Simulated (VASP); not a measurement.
# CdBr2 (P6_3mc) in VASP: further runs

Runs on CdBr2. Level: PBEsol. Tasks: single point.

Everything below comes from runs of VASP 6.6.1. Logs are shortened: lines on timing, memory, paths and dates and some standing lists are left out, and cuts for length are marked.

## (1) The cell of the first run

It takes space group P6_3mc (No. 186, hexagonal). Conventional cell: a = 3.981 Å, b = 3.981 Å, c = 13.407 Å, α = 90.00°, β = 90.00°, γ = 120.00°. Cd (site symmetry 3m) has 6 Br at 2.77 Å within 3.7 Å. Within 3.7 Å of Br (site symmetry 3m) lie 3 Cd at 2.77 Å. Within 3.7 Å of Br (site symmetry 3m) lie 3 Cd at 2.77 Å.

## (2) Single point, PBEsol (volume scaled by 1.03, then relaxed in part)

The input, INCAR:

```
SYSTEM = CdBr2
PREC = Accurate
ENCUT = 520
EDIFF = 1E-7
ISMEAR = 0
SIGMA = 0.02
LREAL = .FALSE.
LASPH = .TRUE.
NELM = 80
ALGO = Normal
ISIF = 2
LWAVE = .FALSE.
LCHARG = .FALSE.
GGA = PS
NBANDS = 35
```

The input, KPOINTS:

```
regular mesh
0
G
  6 6 2
  0 0 0
```

The input, POSCAR:

```
CdBr2
1.0
    3.9807962054      0.0000000000      0.0000000000
   -1.9903981027      3.4474706412      0.0000000000
    0.0000000000      0.0000000000     13.4066168666
Cd Br
2 4
Direct
    0.3333333333      0.6666666667      0.3749935434
    0.6666666667      0.3333333333      0.8749935434
    0.3333333333      0.6666666667     -0.0093694820
    0.6666666667      0.3333333333      0.4906305180
    0.0000000000      0.0000000000      0.2593759385
    0.0000000000      0.0000000000      0.7593759385
```

Potentials or basis: VASP PAW PBE potentials, release 64 (Cd, Br).

Launch:

```console
$ cat potpaw_PBE.64/Cd/POTCAR potpaw_PBE.64/Br/POTCAR > POTCAR
$ mpirun -np 1 vasp_std > vasp.out
```

OUTCAR:

```text
SYSTEM = CdBr2
   PREC = Accurate
   ENCUT = 520
   EDIFF = 1E-7
   ISMEAR = 0
   LREAL = .FALSE.
   LASPH = .TRUE.
   NELM = 80
   ISIF = 2
   GGA = PS

 ion  position               nearest neighbor table
   1  0.333  0.667  0.375-   5 2.77   5 2.77   5 2.77   4 2.77   4 2.77   4 2.77
   2  0.667  0.333  0.875-   6 2.77   6 2.77   6 2.77   3 2.77   3 2.77   3 2.77
   3  0.333  0.667  0.991-   2 2.77   2 2.77   2 2.77
   4  0.667  0.333  0.491-   1 2.77   1 2.77   1 2.77
   5  0.000  0.000  0.259-   1 2.77   1 2.77   1 2.77
   6  0.000  0.000  0.759-   2 2.77   2 2.77   2 2.77

  LATTYP: Found a hexagonal cell.
 ALAT       =     3.9807962054
 C/A-ratio  =     3.3678229618

  Lattice vectors:

 A1 = (   3.9807962054,   0.0000000000,   0.0000000000)
 A2 = (  -1.9903981027,   3.4474706412,   0.0000000000)
 A3 = (   0.0000000000,   0.0000000000,  13.4066168666)

Analysis of symmetry for initial positions (statically):
=====================================================================
 Subroutine PRICEL returns:
 Original cell was already a primitive cell.

 Routine SETGRP: Setting up the symmetry group for a
 hexagonal supercell.

 Subroutine GETGRP returns: Found 12 space group operations
 (whereof  6 operations were pure point group operations)
 out of a pool of 24 trial point group operations.

The static configuration has the point symmetry C_3v.
 The point group associated with its full space group is C_6v.

Analysis of symmetry for dynamics (positions and initial velocities):
=====================================================================
 Subroutine PRICEL returns:
 Original cell was already a primitive cell.

 Routine SETGRP: Setting up the symmetry group for a
 hexagonal supercell.

 Subroutine GETGRP returns: Found 12 space group operations
 (whereof  6 operations were pure point group operations)
 out of a pool of 24 trial point group operations.

The dynamic configuration has the point symmetry C_3v.
 The point group associated with its full space group is C_6v.

 Subroutine INISYM returns: Found 12 space group operations
 (whereof  6 operations are pure point group operations),
 and found     1 'primitive' translations

----------------------------------------------------------------------------------------

[... 88 lines left out ...]
   NELM   =     80;   NELMIN=  2; NELMDL= -5     # of ELM steps
   EDIFF  = 0.1E-06   stopping-criterion for ELM
   LREAL  =      F    real-space projection
   EDIFFG = 0.1E-05   stopping-criterion for IOM
   NSW    =      0    number of steps for IOM
   IBRION =     -1    ionic relax: 0-MD 1-quasi-New 2-CG
   NFREE  =      0    steps in history (QN), initial steepest desc. (CG)
   ISIF   =      2    stress and relaxation
   ISYM   =      2    0-nonsym 1-usesym 2-fastsym
   POTIM  = 0.5000    time-step for ionic-motion
   TEBEG  =    0.0;   TEEND  =   0.0 temperature during run
   PSTRESS=    0.0 pullay stress
   NELECT =      52.0000    total number of electrons
   NUPDOWN=      -1.0000    fix difference up-down
   EMIN   =  10.00;   EMAX   =-10.00  energy-range for DOS
   EFERMI =   0.00;   METHOD = LEGACY
   ISMEAR =     0;   SIGMA  =   0.02  broadening in eV -4-tet -1-fermi 0-gaus
   EFERMI_NEDOS =   21; number of points for ismear=-14 and -15
   IALGO  =     38    algorithm
   IMIX   =      4    mixing-type and parameters
     AMIX     =   0.40;   BMIX     =  1.00
     AMIX_MAG =   1.60;   BMIX_MAG =  1.00
  volume/ion in A,a.u.               =      30.66       206.94
  Fermi-wavevector in a.u.,A,eV,Ry     =   1.074351  2.030228 15.704242  1.154229
  Thomas-Fermi vector in A             =   2.210176
   LORBIT       =      0    0 simple, 1 ext, 2 COOP (PROOUT), +10 PAW based schemes
   GGA     = PS    functional components
   LHFCALC =     F    Hartree Fock is set to
   AEXX    =    0.0000 exact exchange contribution
   IVDW    =     0    specifies the selected vdW correction
   LEPSILON=     F    determine dielectric tensor
   LRPA    =     F    only Hartree local field effects (RPA)
 non-spin polarized calculation
 Gauss-broadening in eV      SIGMA  =   0.02
  energy-cutoff  :      520.00
  volume of cell :      183.99
 maximum number of plane-waves:      5006
 NGX is ok and might be reduce to    30
   NGX = 15   NGY = 15   NGZ = 49

 number of electron      51.9999991 magnetization

 Free energy of the ion-electron system (eV)
  ---------------------------------------------------
  ext. energy  EPLUGINS =         0.00000000
  ---------------------------------------------------
  free energy    TOTEN  =       -14.89966853 eV

  energy without entropy =      -14.89966853  energy(sigma->0) =      -14.89966853

 E-fermi :  -0.6039     XC(G=0):  -8.5290

 val. band max:       -0.7359302926   @ k =   0.0000   0.0000   0.0000
 cond. band min:       2.1470145250   @ k =   0.0000   0.0000   0.0000
 fundamental gap:      2.8829448176
 Fermi energy:        -0.6039376612

 k-point     1 :       0.0000    0.0000    0.0000
  band No.  band energies     occupation
      1     -14.5128      2.00000
      2     -14.4502      2.00000
      3     -14.0486      2.00000
      4     -13.9717      2.00000
      5      -7.6486      2.00000
      6      -7.6486      2.00000
[... 521 lines left out ...]
     34       8.2324      0.00000
     35       8.5485      0.00000

------------------------ aborting loop because EDIFF is reached ----------------------------------------

  FORCE on cell =-STRESS in cart. coord.  units (eV):
  Direction    XX          YY          ZZ          XY          YZ          ZX
  --------------------------------------------------------------------------------------
  -------------------------------------------------------------------------------------
  Total        0.0282900      0.0282900      0.0947978      0.0000000      0.0000000     -0.0000000
  in kB        0.2463508      0.2463508      0.8255037      0.0000000      0.0000000     -0.0000000
  external PRESSURE =       0.4394018 kB  Pullay stress =       0.0000000 kB

 VOLUME and BASIS-vectors are now :
 -----------------------------------------------------------------------------
  energy-cutoff  :      520.00
  volume of cell :      183.99
      direct lattice vectors                 reciprocal lattice vectors
     3.980796205  0.000000000  0.000000000     0.251206027  0.145033867  0.000000000
    -1.990398103  3.447470641  0.000000000     0.000000000  0.290067735  0.000000000
     0.000000000  0.000000000 13.406616867     0.000000000  0.000000000  0.074590033

 POSITION                                       TOTAL-FORCE (eV/Angst)
 -----------------------------------------------------------------------------------
     -0.00000      2.29831      5.02739        -0.000000     -0.000000     -0.000023
      1.99040      1.14916     11.73070        -0.000000     -0.000000     -0.000023
     -0.00000      2.29831     13.28100         0.000000      0.000000      0.035929
      1.99040      1.14916      6.57770         0.000000     -0.000000      0.035929
      0.00000      0.00000      3.47735         0.000000     -0.000000     -0.035906
      0.00000      0.00000     10.18066        -0.000000      0.000000     -0.035906
 -----------------------------------------------------------------------------------
    total drift:                                0.000000      0.000000      0.000487

  FREE ENERGIE OF THE ION-ELECTRON SYSTEM (eV)
  ---------------------------------------------------
  free  energy   TOTEN  =       -14.8996685327 eV

  energy  without entropy=      -14.8996685327  energy(sigma->0) =      -14.89966853
```

OSZICAR:

```text
N       E                     dE             d eps       ncg     rms          rms(c)
DAV:   1     0.377653996256E+03    0.37765E+03   -0.23727E+04   980   0.131E+03
DAV:   2     0.127616803878E+02   -0.36489E+03   -0.35232E+03  1172   0.303E+02
DAV:   3    -0.154623224106E+02   -0.28224E+02   -0.28103E+02  1102   0.832E+01
DAV:   4    -0.157857094586E+02   -0.32339E+00   -0.32301E+00  1229   0.939E+00
DAV:   5    -0.157889132944E+02   -0.32038E-02   -0.32028E-02  1176   0.893E-01    0.102E+01
DAV:   6    -0.149663501838E+02    0.82256E+00   -0.13372E+00  1195   0.118E+01    0.847E+00
DAV:   7    -0.149098704926E+02    0.56480E-01   -0.66555E-01  1110   0.450E+00    0.274E+00
DAV:   8    -0.149008609319E+02    0.90096E-02   -0.14195E-01  1056   0.334E+00    0.456E-01
DAV:   9    -0.148995044972E+02    0.13564E-02   -0.93959E-03  1199   0.965E-01    0.189E-01
DAV:  10    -0.148996196939E+02   -0.11520E-03   -0.78970E-04  1123   0.155E-01    0.101E-01
DAV:  11    -0.148996739709E+02   -0.54277E-04   -0.85168E-05  1182   0.780E-02    0.236E-02
DAV:  12    -0.148996676195E+02    0.63514E-05   -0.33644E-05  1140   0.604E-02    0.474E-03
DAV:  13    -0.148996680978E+02   -0.47825E-06   -0.26691E-06  1197   0.823E-03    0.242E-03
DAV:  14    -0.148996684074E+02   -0.30957E-06   -0.92097E-07  1155   0.767E-03    0.140E-03
DAV:  15    -0.148996685209E+02   -0.11350E-06   -0.14477E-07   898   0.207E-03    0.900E-04
DAV:  16    -0.148996685327E+02   -0.11815E-07   -0.15177E-08   682   0.109E-03
   1 F= -.14899669E+02 E0= -.14899669E+02  d E =-.380938E-22
```

It took 94 s on 1 thread of Intel Xeon Platinum 8375C at 2.90GHz (Ice Lake), shared host; peak memory 0.31 GiB.

Results:

- Free energy: -14.8997 eV
- Pressure: 0.0 GPa
- Largest force: 0.036 eV/Å
- Band gap on the k mesh: 2.88 eV, direct

Forces in eV/Å, atoms in the order of the input:
```
Cd   0.000  0.000  0.000
Cd   0.000  0.000  0.000
Br   0.000  0.000  0.036
Br   0.000  0.000  0.036
Br   0.000  0.000 -0.036
Br   0.000  0.000 -0.036
```

Caveat: the PAW data sets were made with another functional, which shifts forces and pressure a little; this functional lacks dispersion, which binds the layers, so the pressure and a relaxed spacing across them are unreliable. A k mesh can miss the band edges.

## (3) Single point, PBEsol (volume scaled by 1.06, then relaxed in part)

The input, INCAR:

```
PREC = Accurate
ENCUT = 520
EDIFF = 1E-6
ISMEAR = 0
SIGMA = 0.02
LREAL = False
LASPH = True
NELM = 60
ALGO = Normal
ISIF = 2
LWAVE = False
LCHARG = True
GGA = PS
LELF = True
LVHAR = True
NBANDS = 35
```

The input, KPOINTS:

```
Automatic mesh
0
Gamma
  6 6 2
```

The input, POSCAR:

```
CdBr2
1.0
    3.9748289619      0.0000000000      0.0000000000
   -1.9874144809      3.4423028567      0.0000000000
    0.0000000000      0.0000000000     13.8385579630
Cd Br
2 4
Direct
    0.3333333333      0.6666666667      0.3749954154
    0.6666666667      0.3333333333      0.8749954154
    0.3333333333      0.6666666667     -0.0127662335
    0.6666666667      0.3333333333      0.4872337665
    0.0000000000      0.0000000000      0.2627708180
    0.0000000000      0.0000000000      0.7627708180
```

Potentials or basis: VASP PAW PBE potentials, release 64 (Cd, Br).

Launch:

```console
$ cat potpaw_PBE.64/Cd/POTCAR potpaw_PBE.64/Br/POTCAR > POTCAR
$ mpirun -np 1 vasp_std > vasp.out
```

Run time: 89 s. Hardware: 1 thread of Intel Xeon Platinum 8375C at 2.90GHz (Ice Lake), shared host; peak memory 0.33 GiB.

The run converged. Its results:

| Item | Value |
| --- | --- |
| Free energy | -14.8952 eV |
| Pressure | 0.1 GPa |
| Largest force | 0.039 eV/Å |
| Band gap on the k mesh | 2.94 eV, direct |

Forces in eV/Å, atoms in the order of the input:
```
Cd   0.000  0.000  0.000
Cd   0.000  0.000  0.000
Br   0.000  0.000  0.039
Br   0.000  0.000  0.039
Br   0.000  0.000 -0.039
Br   0.000  0.000 -0.039
```

Levels at points of the mesh, in eV from the valence-band top:
```tsv
k point	band 22	band 23	band 24	band 25	band 26	band 27	band 28	band 29	band 30	band 31
(0.00, 0.00, 0.00)	-0.44	-0.03	-0.03	0.00	0.00	2.94	3.77	5.19	5.29	8.06
(0.50, 0.00, 0.00)	-1.39	-0.40	-0.22	-0.19	-0.10	3.67	3.84	5.88	6.20	7.95
(0.00, 0.00, 0.50)	-0.46	-0.02	-0.02	-0.02	-0.02	3.35	3.35	5.26	5.26	8.08
(0.50, 0.00, 0.50)	-1.42	-0.32	-0.32	-0.15	-0.15	3.77	3.77	6.01	6.01	7.81
```

Caveat: the PAW data sets were made with another functional, which shifts forces and pressure a little; this functional lacks dispersion, which binds the layers, so the pressure and a relaxed spacing across them are unreliable. A k mesh can miss the band edges.
